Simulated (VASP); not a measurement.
# Ta2O5 (Pmmm) in VASP: a series of runs, part 2 of 2

VASP 6.6.1.

**3. Single point, PBEsol (strain +0.000 along x and y, +0.050 along z)**

INCAR

```
SYSTEM = Ta2O5
PREC = Accurate
ENCUT = 520
EDIFF = 1E-6
ISMEAR = 0
SIGMA = 0.03
LREAL = .False.
LASPH = .True.
NELM = 100
ALGO = Normal
ISIF = 2
LWAVE = .False.
LCHARG = .False.
GGA = PS
NBANDS = 35
```

KPOINTS

```
regular mesh
0
Gamma
  10 10 6
  0 0 0
```

POSCAR

```
Ta2O5
1.0
    3.6699850903      0.0000000000      0.0000000000
    0.0000000000      3.8590866944      0.0000000000
    0.0000000000      0.0000000000      6.7551564930
Ta O
2 5
Direct
    0.5000000000      0.0000000000      0.5000000000
    0.0000000000      0.0000000000      0.0000000000
    0.5000000000      0.5000000000      0.5000000000
    0.0000000000      0.0000000000      0.6792500376
    0.0000000000      0.5000000000      0.0000000000
    0.5000000000      0.0000000000      0.0000000000
    0.0000000000      0.0000000000      0.3207499624
```

Potentials or basis: VASP PAW PBE potentials, release 64 (Ta_pv, O).

Run with:

```
$ cat potpaw_PBE.64/Ta_pv/POTCAR potpaw_PBE.64/O/POTCAR > POTCAR
$ mpirun -np 1 vasp_std > vasp.out
```

OUTCAR:

```text
SYSTEM = Ta2O5
   PREC = Accurate
   ENCUT = 520
   EDIFF = 1E-6
   ISMEAR = 0
   LREAL = .False.
   LASPH = .True.
   NELM = 100
   ISIF = 2
   GGA = PS

 ion  position               nearest neighbor table
   1  0.500  0.000  0.500-   3 1.93   3 1.93   7 2.20   4 2.20   4 2.20   7 2.20
   2  0.000  0.000  0.000-   6 1.83   6 1.83   5 1.93   5 1.93   4 2.17   7 2.17
   3  0.500  0.500  0.500-   1 1.93   1 1.93
   4  0.000  0.000  0.679-   2 2.17   1 2.20   1 2.20
   5  0.000  0.500  0.000-   2 1.93   2 1.93
   6  0.500  0.000  0.000-   2 1.83   2 1.83
   7  0.000  0.000  0.321-   2 2.17   1 2.20   1 2.20

  LATTYP: Found a simple orthorhombic cell.
 ALAT       =     3.6699850903
 B/A-ratio  =     1.0515265320
 C/A-ratio  =     1.8406495740

  Lattice vectors:

 A1 = (   3.6699850903,   0.0000000000,   0.0000000000)
 A2 = (   0.0000000000,   3.8590866944,   0.0000000000)
 A3 = (   0.0000000000,   0.0000000000,   6.7551564930)

Analysis of symmetry for initial positions (statically):
=====================================================================
 Subroutine PRICEL returns:
[... 187 lines left out ...]
 Fermi energy:         2.0729661729

 k-point     1 :       0.0000    0.0000    0.0000
  band No.  band energies     occupation
      1     -34.7326      2.00000
      2     -34.4635      2.00000
      3     -34.3590      2.00000
      4     -32.7280      2.00000
      5     -32.5730      2.00000
      6     -32.3981      2.00000
[... 901 lines left out ...]
     34       8.7532      0.00000
     35       9.3632      0.00000

 [... further k-points ...]

------------------------ aborting loop because EDIFF is reached ----------------------------------------

  FORCE on cell =-STRESS in cart. coord.  units (eV):
  Direction    XX          YY          ZZ          XY          YZ          ZX
  --------------------------------------------------------------------------------------
  -------------------------------------------------------------------------------------
  Total       -2.4248480     -0.0569969     -7.2662766      0.0000000      0.0000000      0.0000000
  in kB      -40.6079305     -0.9545035   -121.6853391      0.0000000      0.0000000      0.0000000
  external PRESSURE =     -54.4159244 kB  Pullay stress =       0.0000000 kB

 VOLUME and BASIS-vectors are now :
 -----------------------------------------------------------------------------
  energy-cutoff  :      520.00
  volume of cell :       95.67
      direct lattice vectors                 reciprocal lattice vectors
     3.669985090  0.000000000  0.000000000     0.272480671  0.000000000  0.000000000
     0.000000000  3.859086694  0.000000000     0.000000000  0.259128669  0.000000000
     0.000000000  0.000000000  6.755156493     0.000000000  0.000000000  0.148035060

 POSITION                                       TOTAL-FORCE (eV/Angst)
 -----------------------------------------------------------------------------------
      1.83499      0.00000      3.37758         0.000000      0.000000      0.000000
      0.00000      0.00000      0.00000         0.000000      0.000000      0.000000
      1.83499      1.92954      3.37758         0.000000      0.000000      0.000000
      0.00000      0.00000      4.58844         0.000000      0.000000      0.142013
      0.00000      1.92954      0.00000         0.000000      0.000000      0.000000
      1.83499      0.00000      0.00000         0.000000      0.000000      0.000000
      0.00000      0.00000      2.16672         0.000000      0.000000     -0.142013
 -----------------------------------------------------------------------------------
    total drift:                                0.000000      0.000000      0.000000

  FREE ENERGIE OF THE ION-ELECTRON SYSTEM (eV)
  ---------------------------------------------------
  free  energy   TOTEN  =       -68.7000033495 eV

  energy  without entropy=      -68.7000033495  energy(sigma->0) =      -68.70000335
```

stdout:

```text
POSCAR found type information on POSCAR TaO
 POSCAR found :  2 types and       7 ions
 scaLAPACK will be used
 -----------------------------------------------------------------------------
|                                                                             |
|                                                                             |
|     You enforced a specific xc type in the INCAR file but a different       |
|     I HOPE YOU KNOW WHAT YOU ARE DOING!                                     |
|                                                                             |
 -----------------------------------------------------------------------------

 LDA part: xc-table for (Slater+PW92), standard interpolation
 POSCAR, INCAR and KPOINTS ok, starting setup
 FFT: planning ... GRIDC
 FFT: planning ... GRID_SOFT
 FFT: planning ... GRID
 WAVECAR not read
 entering main loop
```

Run time: 14 min. Hardware: 1 thread of Oxide Virtual Turin-like, shared host; peak memory 0.43 GiB.

What came out:

```
Free energy            : -68.7000 eV
Pressure               : -5.4 GPa
Largest force          : 0.142 eV/Å
Band gap on the k mesh : 0.38 eV (least direct gap 0.69 eV)
```

Forces in eV/Å, atoms in the order of the input:
```
Ta   0.000  0.000  0.000
Ta   0.000  0.000  0.000
O    0.000  0.000  0.000
O    0.000  0.000  0.142
O    0.000  0.000  0.000
O    0.000  0.000  0.000
O    0.000  0.000 -0.142
```

Stress tensor (GPa, compression positive):
```
 -4.06   0.00   0.00
  0.00  -0.10   0.00
  0.00   0.00 -12.17
```

Levels at points of the mesh, in eV from the valence-band top:
```csv
k point,band 22,band 23,band 24,band 25,band 26,band 27,band 28,band 29,band 30,band 31
"(0.00, 0.00, 0.00)",-1.87,-1.73,-1.14,-0.93,-0.74,0.45,0.93,1.29,1.92,2.21
"(0.50, 0.00, 0.00)",-2.20,-2.05,-1.72,-1.38,-1.38,0.38,0.61,2.29,2.93,3.45
"(0.00, 0.50, 0.00)",-2.76,-2.39,-1.60,-1.55,-0.92,0.69,1.99,3.99,4.01,4.65
"(0.50, 0.50, 0.00)",-2.61,-2.36,-1.44,-1.16,0.00,0.69,3.50,3.62,4.37,5.66
"(0.00, 0.00, 0.50)",-2.19,-2.02,-1.47,-0.95,-0.74,0.92,0.94,1.57,2.20,2.44
"(0.50, 0.00, 0.50)",-2.39,-2.00,-1.67,-1.40,-1.19,0.41,0.82,1.48,3.11,3.49
"(0.00, 0.50, 0.50)",-2.76,-2.57,-1.66,-1.65,-1.49,1.12,2.49,3.99,4.01,5.39
"(0.50, 0.50, 0.50)",-3.39,-3.35,-2.16,-0.93,0.00,0.91,3.21,3.64,4.33,5.75
```

Caveat: the cell differs from its parent crystal (strain +0.000 along x and y, +0.050 along z); the stress differs along the axes, from -12 to -0 GPa; the PAW data sets were made with another functional, which shifts forces and pressure a little; spin-orbit coupling is left out, which moves the levels of the heavy elements. A k mesh can miss the band edges.
